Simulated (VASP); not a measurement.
**How SCF solver and SCF threshold change a VASP run on LaCo3CuNi**

How sensitive are energy, pressure and forces of LaCo3CuNi to the SCF solver and SCF threshold? The series runs use PBE, on a cell relaxed with PBE. The SCF solver tried: ALGO = Normal; ALGO = Fast; ALGO = VeryFast; ALGO = All; ALGO = Damped; AMIX = 0.1, BMIX = 0.01; AMIX = 0.8; IMIX = 1, AMIX = 0.2. The SCF threshold tried: EDIFF = 0.01; EDIFF = 0.001; EDIFF = 1E-04; EDIFF = 1E-05; EDIFF = 1E-06; EDIFF = 1E-08. The cell is invented: it takes the structure of a Materials Project entry for LaCuNi4 (space group 187 there), with some of its atoms replaced by other elements, volume scaled by an estimate. It may not be a known or stable phase.

Method: PBE, spin-polarised from a ferromagnetic start; plane waves and PAW (La, Cu, Ni, Co); invented cell, in VASP 6.6.1.

Report form: the programs' logs are mostly left out.

**1. The starting structure**

Before any relaxation, the start is as follows. It takes space group P-6m2 (No. 187, hexagonal). The conventional cell has a = 5.003 Å, b = 5.003 Å, c = 3.948 Å, α = 90.00°, β = 90.00°, γ = 120.00°. La has 3 Ni at 2.89 Å and 3 Cu at 2.89 Å and 12 Co at 3.19 Å nearest. Nearest to Cu lie 6 Co at 2.45 Å and 3 Ni at 2.89 Å and 3 La at 2.89 Å. Nearest to Ni lie 6 Co at 2.44 Å and 3 La at 2.89 Å and 3 Cu at 2.89 Å. Nearest to Co lie 2 Ni at 2.44 Å and 2 Cu at 2.45 Å and 4 Co at 2.49 to 2.52 Å and 4 La at 3.19 Å. It derives from LaCuNi4. it takes the structure of a Materials Project entry for LaCuNi4 (space group 187 there), with some of its atoms replaced by other elements, volume scaled by an estimate. Farther neighbours are not listed.

**2. Relaxation of the start cell**

The start need not lie at this functional's minimum. ISIF = 3 frees volume, shape and positions, and EDIFFG sets the threshold on forces and stress at which the search stops. PBE, the usual starting point, adds the gradient of the density.

Contents of INCAR:

```
SYSTEM = LaCo3CuNi
PREC = Accurate
ENCUT = 400
EDIFF = 1E-06
NELM = 100
ISMEAR = -1
SIGMA = 0.05
LREAL = .FALSE.
ALGO = Normal
GGA = PE
ISPIN = 2
MAGMOM = 0 0.6 1 2 2 2
LMAXMIX = 6
LORBIT = 11
LWAVE = .FALSE.
LCHARG = .FALSE.
KPAR = 2
IBRION = 2
NSW = 60
ISIF = 3
EDIFFG = -0.01
```

Contents of POSCAR:

```
LaCo3CuNi
1.0
    5.0031230000      0.0000000000      0.0000000000
   -2.5015610000      4.3328310000      0.0000000000
    0.0000000000      0.0000000000      3.9482140000
La Cu Ni Co
1 1 1 3
Direct
    0.6666666700      0.3333333300      0.0000000000
    0.0000000000      0.0000000000      0.0000000000
    0.3333333300      0.6666666700      0.0000000000
    0.6647169700      0.8323584800      0.5000000000
    0.1676415200      0.8323584800      0.5000000000
    0.1676415200      0.3352830300      0.5000000000
```

Contents of KPOINTS:

```
Automatic mesh
0
Gamma
5 5 5
0 0 0
```

Potentials, in the order of the species: La, Cu, Ni and Co (PBE family, release 64).

Command:

```console
> mpirun -np 2 vasp_std
```

Wall time 3.6 min (2 MPI ranks of Intel Xeon 6975P-C (Granite Rapids), shared host); peak memory 0.52 GiB.

The magnetic state follows from one typed start and may not be the lowest. The k-mesh is coarse for a metal. LASPH is off, so gradient terms of the non-spherical density inside the spheres are left out; for open d or f shells this can shift gaps and moments. The run keeps the 12 symmetry operations of its start, so it cannot find a distortion of lower symmetry.

The steps of the relaxation:

```
step  energy less that of the first step (eV)  largest force (eV/Å)  pressure (GPa)  volume (Å³)
   1                                   0.0000                0.1008            3.55        85.59
   2                                  -0.0366                0.0389           -2.44        89.55
   3                                  -0.0437                0.0543           -0.85        88.37
   4                                  -0.0539                0.0111           -0.20        87.92
   5                                  -0.0550                0.0401           -0.08        87.73
   6                                  -0.0550                0.0463            0.09        87.69
   7                                  -0.0550                0.0437            0.10        87.71
   8                                  -0.0552                0.0195           -0.02        87.79
   9                                  -0.0552                0.0085           -0.16        87.83
  10                                  -0.0552                0.0136           -0.07        87.82
  11                                  -0.0552                0.0114           -0.08        87.82
  12                                  -0.0553                0.0007            0.14        87.73
  13                                  -0.0553                0.0044            0.06        87.75
```

```
conventional cell, symmetrised  before  after  change
                         a (Å)   5.003  4.984  -0.4 %
                         b (Å)   5.003  4.984  -0.4 %
                         c (Å)   3.948  4.079  +3.3 %
              volume (Å³/atom)   14.26  14.63  +2.5 %
```

The relaxed structure:

```xyz
6
Lattice="4.9842 0.0000 0.0000 -2.4921 4.3165 0.0000 0.0000 0.0000 4.0789" Properties=species:S:1:pos:R:3 pbc="T T T"
La    2.4921    1.4388    0.0000
Cu    0.0000    0.0000    0.0000
Ni    0.0000    2.8776    0.0000
Co    1.2348    3.5905    2.0395
Co   -1.2348    3.5905    2.0395
Co    0.0000    1.4519    2.0395
```

Numbers from this step:

```yaml
electrons: 59
bands: 39
irreducible_k_points: 15
symmetry_operations: 12
free_energy_toten: -35.70 eV
energy_at_zero_smearing: -35.67 eV
fermi_energy: 9.130 eV
pressure: 0.05836 GPa
moment_of_the_cell_from_the_last_line_of_the_log: 3.885 μB
metallic: yes
scf_cycles_over_all_ionic_steps: 126
```

Spin moment in the PAW sphere by atom:

```
atom  spin moment in the PAW sphere (μB)
 La1                               -0.19
 Cu2                               -0.01
 Ni3                                0.27
 Co4                                1.38
 Co5                                1.38
 Co6                                1.38
```

It ends with a largest force of 0.004 eV/Å and a pressure of 0.06 GPa.

**3. Second relaxation**

A relaxation keeps the plane waves of the cell it began with, so it is repeated from the new cell, on a basis made for it.

INCAR is that of step 2.

Contents of POSCAR:

```
LaCo3CuNi
1.0
    4.9842140932     -0.0000000023      0.0000000000
   -2.4921065505      4.3164554147      0.0000000000
    0.0000000000      0.0000000000      4.0789452858
La Cu Ni Co
1 1 1 3
Direct
    0.6666666700      0.3333333300      0.0000000000
    0.0000000000      0.0000000000      0.0000000000
    0.3333333300      0.6666666700      0.0000000000
    0.6636453550      0.8318226725      0.5000000000
    0.1681773275      0.8318226725      0.5000000000
    0.1681773275      0.3363546450      0.5000000000
```

KPOINTS is that of step 2.

Command:

```console
> mpirun -np 2 vasp_std
```

The job ended after 36 s (2 MPI ranks; peak memory 0.5 GiB).

Little changed from the start: no atom moved by 0.005 Å and no cell edge by 0.1 %.

Numbers from this step:

| Item | Value |
| --- | --- |
| pressure | 0.03439 GPa |
| moment of the cell, from the last line of the log | 3.884 μB |
| SCF cycles over all ionic steps | 21 |

It ends with a largest force of 0.004 eV/Å and a pressure of 0.03 GPa. The volume moved by under 0.01 %: the run met its threshold at the first step.

**4. SCF solver: ALGO = Normal**

All solvers should reach one answer; they differ in cycles and robustness.

Edit INCAR of step 3 so:

```diff
@@ -17,5 +17,2 @@
 KPAR = 2
-IBRION = 2
-NSW = 60
-ISIF = 3
-EDIFFG = -0.01
+ISIF = 2
```

POSCAR is that of step 3.

KPOINTS is that of step 3.

Command:

```console
> mpirun -np 2 vasp_std
```

The job ended after 36 s (2 MPI ranks; peak memory 0.49 GiB).

This step gave:

| Item | Value |
| --- | --- |
| SCF cycles | 21 |

The series starts at -5.9454 eV an atom and 0.03 GPa, after 21 cycles in 36 s.

**5. SCF solver: ALGO = Fast**

Edit INCAR of step 4 so:

```diff
@@ -8,3 +8,3 @@
 LREAL = .FALSE.
-ALGO = Normal
+ALGO = Fast
 GGA = PE
```

POSCAR is that of step 4.

KPOINTS is that of step 4.

Command:

```console
> mpirun -np 2 vasp_std
```

Wall time 2 min (2 MPI ranks); peak memory 0.52 GiB.

Against the first of the series the energy moves by +0.01 meV an atom and the pressure by +0.37 GPa, after 79 cycles in 2 min.

**6. SCF solver: ALGO = VeryFast**

Edit INCAR of step 5 so:

```diff
@@ -8,3 +8,3 @@
 LREAL = .FALSE.
-ALGO = Fast
+ALGO = VeryFast
 GGA = PE
```

POSCAR is that of step 5.

KPOINTS is that of step 5.

Command:

```console
> mpirun -np 2 vasp_std
```

Elapsed: 3 min, on 2 MPI ranks; peak memory 0.53 GiB.

EDIFF was not reached within NELM cycles, so the run counts as unconverged.

At the end rms(c) stands at 9e-02, with no steady fall over the second half of the cycles shown.

**7. SCF solver: ALGO = All**

Edit INCAR of step 6 so:

```diff
@@ -8,3 +8,3 @@
 LREAL = .FALSE.
-ALGO = VeryFast
+ALGO = All
 GGA = PE
```

POSCAR is that of step 6.

KPOINTS is that of step 6.

Command:

```console
> mpirun -np 2 vasp_std
```

Elapsed: 63 s, on 2 MPI ranks; peak memory 0.61 GiB.

Against the first of the series the energy stays within 0.01 meV an atom; the pressure moves by -0.02 GPa, after 46 cycles in 63 s.

**8. SCF solver: ALGO = Damped**

Edit INCAR of step 7 so:

```diff
@@ -8,3 +8,3 @@
 LREAL = .FALSE.
-ALGO = All
+ALGO = Damped
 GGA = PE
```

POSCAR is that of step 7.

KPOINTS is that of step 7.

Command:

```console
> mpirun -np 2 vasp_std
```

Elapsed: 91 s, on 2 MPI ranks; peak memory 0.62 GiB.

EDIFF was not reached within NELM cycles, so the run counts as unconverged.

**9. SCF solver: AMIX = 0.1, BMIX = 0.01**

Edit INCAR of step 8 so:

```diff
@@ -8,3 +8,3 @@
 LREAL = .FALSE.
-ALGO = Damped
+ALGO = Normal
 GGA = PE
@@ -18 +18,3 @@
 ISIF = 2
+AMIX = 0.1
+BMIX = 0.01
```

POSCAR is that of step 8.

KPOINTS is that of step 8.

Command:

```console
> mpirun -np 2 vasp_std
```

It took 38 s on 2 MPI ranks; peak memory 0.5 GiB; 75 s of CPU time.

Against the first of the series the energy stays within 0.01 meV an atom; the pressure moves by -0.21 GPa, after 23 cycles in 38 s.

**10. SCF solver: AMIX = 0.8**

Edit INCAR of step 9 so:

```diff
@@ -18,3 +18,2 @@
 ISIF = 2
-AMIX = 0.1
-BMIX = 0.01
+AMIX = 0.8
```

POSCAR is that of step 9.

KPOINTS is that of step 9.

Command:

```console
> mpirun -np 2 vasp_std
```

It took 44 s on 2 MPI ranks; peak memory 0.51 GiB.

Against the first of the series the energy stays within 0.01 meV an atom; the pressure moves by +0.28 GPa, after 25 cycles in 44 s.

**11. The SCF solver series as a table**

This step: convergence of PBE results with the solver; plane waves and PAW; invented cell (VASP 6.6.1).

Derived from the runs above.

Differences are taken from the run with ALGO = Normal. Results of the series, by row:

```
                setting         status  energy less the reference (meV/atom)  pressure (GPa)  largest force difference (meV/Å)  moment (μB)  SCF cycles  wall time (s)
          ALGO = Normal      converged                                     0         0.03439                                 0        3.884          21             36
            ALGO = Fast      converged                              0.005427          0.4056                              1.34        3.895          79            118
        ALGO = VeryFast  not_converged                                     -               -                                 -        2.044           -            180
             ALGO = All      converged                               5.00e-4         0.01003                             0.368        3.884          46             63
          ALGO = Damped  not_converged                                     -               -                                 -       0.3845           -             91
AMIX = 0.1, BMIX = 0.01      converged                               1.12e-4         -0.1759                             0.031        3.884          23             38
             AMIX = 0.8      converged                             -0.001267          0.3099                             0.161        3.882          25             44
   IMIX = 1, AMIX = 0.2  not_converged                                     -               -                                 -        1.401           -            144
```

**12. SCF threshold: EDIFF = 0.01**

This step: PBE, spin-polarised from a ferromagnetic start; plane waves and PAW (La, Cu, Ni, Co); invented cell (VASP 6.6.1).

EDIFF stops the electronic loop; forces need it tighter than energies do.

Edit INCAR of step 10 so:

```diff
@@ -3,3 +3,3 @@
 ENCUT = 400
-EDIFF = 1E-06
+EDIFF = 0.01
 NELM = 100
@@ -18,2 +18 @@
 ISIF = 2
-AMIX = 0.8
```

POSCAR is that of step 10.

KPOINTS is that of step 10.

Command:

```console
> mpirun -np 2 vasp_std
```

Run time: 22 s. Hardware: 2 MPI ranks; peak memory 0.5 GiB; 42 s of CPU time.

Numbers from this step:

| Quantity | Value |
| --- | --- |
| SCF cycles | 13 |
| Fermi energy | 9.148 eV |
| pressure | -1.804 GPa |
| moment of the cell, from the last line of the log | 3.868 μB |

The series starts at -5.9455 eV an atom and -1.80 GPa, after 13 cycles in 22 s.

**13. SCF threshold: EDIFF = 0.001**

Edit INCAR of step 12 so:

```diff
@@ -3,3 +3,3 @@
 ENCUT = 400
-EDIFF = 0.01
+EDIFF = 0.001
 NELM = 100
```

POSCAR is that of step 12.

KPOINTS is that of step 12.

Command:

```console
> mpirun -np 2 vasp_std
```

Elapsed: 24 s, on 2 MPI ranks; peak memory 0.49 GiB.

Against the run before the energy moves by +0.08 meV an atom and the pressure by +2.31 GPa, after 15 cycles in 24 s.

**14. SCF threshold: EDIFF = 1E-04**

Edit INCAR of step 13 so:

```diff
@@ -3,3 +3,3 @@
 ENCUT = 400
-EDIFF = 0.001
+EDIFF = 1E-04
 NELM = 100
```

POSCAR is that of step 13.

KPOINTS is that of step 13.

Command:

```console
> mpirun -np 2 vasp_std
```

The job ended after 27 s (2 MPI ranks; peak memory 0.5 GiB).

Against the run before the energy moves by -0.05 meV an atom and the pressure by +0.24 GPa, after 17 cycles in 27 s.

**15. SCF threshold: EDIFF = 1E-05**

Edit INCAR of step 14 so:

```diff
@@ -3,3 +3,3 @@
 ENCUT = 400
-EDIFF = 1E-04
+EDIFF = 1E-05
 NELM = 100
```

POSCAR is that of step 14.

KPOINTS is that of step 14.

Command:

```console
> mpirun -np 2 vasp_std
```

The job ended after 33 s (2 MPI ranks; peak memory 0.49 GiB).

Against the run before the energy moves by +0.01 meV an atom and the pressure by -0.65 GPa, after 19 cycles in 33 s.

**16. SCF threshold: EDIFF = 1E-06**

Edit INCAR of step 15 so:

```diff
@@ -3,3 +3,3 @@
 ENCUT = 400
-EDIFF = 1E-05
+EDIFF = 1E-06
 NELM = 100
```

POSCAR is that of step 15.

KPOINTS is that of step 15.

Command:

```console
> mpirun -np 2 vasp_std
```

Run time: 36 s. Hardware: 2 MPI ranks; peak memory 0.51 GiB; 70 s of CPU time.

Against the run before the energy stays within 0.01 meV an atom; the pressure moves by -0.06 GPa, after 21 cycles in 36 s.

**17. SCF threshold: EDIFF = 1E-08**

Edit INCAR of step 16 so:

```diff
@@ -3,3 +3,3 @@
 ENCUT = 400
-EDIFF = 1E-06
+EDIFF = 1E-08
 NELM = 100
```

POSCAR is that of step 16.

KPOINTS is that of step 16.

Command:

```console
> mpirun -np 2 vasp_std
```

It took 45 s on 2 MPI ranks; peak memory 0.5 GiB.

Against the run before the energy stays within 0.01 meV an atom; the pressure moves by -0.02 GPa, after 26 cycles in 45 s.

**18. The SCF threshold series as a table**

This step: convergence of PBE results with the threshold; plane waves and PAW; invented cell (VASP 6.6.1).

No new run; the numbers come from the runs before.

Differences are taken from the run with EDIFF = 1E-08. Results of the series, by row:

```
      setting     status  energy less the reference (meV/atom)  pressure (GPa)  largest force difference (meV/Å)  moment (μB)  SCF cycles  wall time (s)
 EDIFF = 0.01  converged                              -0.04425          -1.804                             8.305         3.84          13             22
EDIFF = 0.001  converged                               0.03404          0.5021                             3.179        3.885          15             24
EDIFF = 1E-04  converged                              -0.01141          0.7466                             1.444         3.88          17             27
EDIFF = 1E-05  converged                             -0.001255         0.09646                             0.303        3.883          19             33
EDIFF = 1E-06  converged                              -3.17e-5         0.03439                              0.16        3.884          21             36
EDIFF = 1E-08  converged                                     0         0.01694                                 0        3.884          26             45
```

**19. What came out**

```json
{
  "fewest SCF cycles": "ALGO = Normal (21)",
  "most SCF cycles among converged runs": "ALGO = Fast (79)",
  "spread of the pressure over the SCF solver": "0.581 GPa",
  "spread of the energy over the SCF solver": "0.00669 meV/atom",
  "SCF threshold from which the energy stays within 10 meV/atom of the reference": "EDIFF = 0.01",
  "SCF threshold from which the energy stays within 1 meV/atom of the reference": "EDIFF = 0.01",
  "SCF threshold from which the pressure stays within 0.2 GPa of the reference": "EDIFF = 1E-05",
  "spread of the pressure over the SCF threshold": "2.55 GPa",
  "spread of the energy over the SCF threshold": "0.0783 meV/atom"
}
```

All SCF solvers that converged agree within 0.05 meV an atom. No setting beats the 36 s of ALGO = Normal by a fifth or more; the slowest converged run is ALGO = Fast, at 2 min. On a shared host such times are rough. Yet the pressure of ALGO = Fast is +0.37 GPa off: EDIFF tests the energy, which is second order in the error of the density, while the stress is first order. From EDIFF = 0.01 on, the energy stays within 1 meV an atom of the reference, at 49 % of its time. The pressure holds within 0.2 GPa from EDIFF = 1E-05 on. The loosest stop saves 13 of 26 cycles and costs -0.0 meV an atom, -1.82 GPa, 8.3 meV/Å in forces. ALGO = VeryFast, ALGO = Damped and IMIX = 1, AMIX = 0.2 did not converge.

[Lines on the potential files, build, host, timing and source positions are cut from VASP's logs without a mark.]

[Logs are printed without paths, hosts, clocks, repeated set-up lines and the standing remarks that a program may print on its own settings, such as how far it seeks lower states.]

[Hosts, paths, dates, database ids (printed as entryN), source tags and the programs' standing remarks are cut or masked in the printed files.]

[A measured line is paired with the nearest computed mode of its activity, which favours agreement.]

[In band tables of VASP the shares of atoms and orbitals are scaled to a sum of 1 inside the atoms' spheres.]
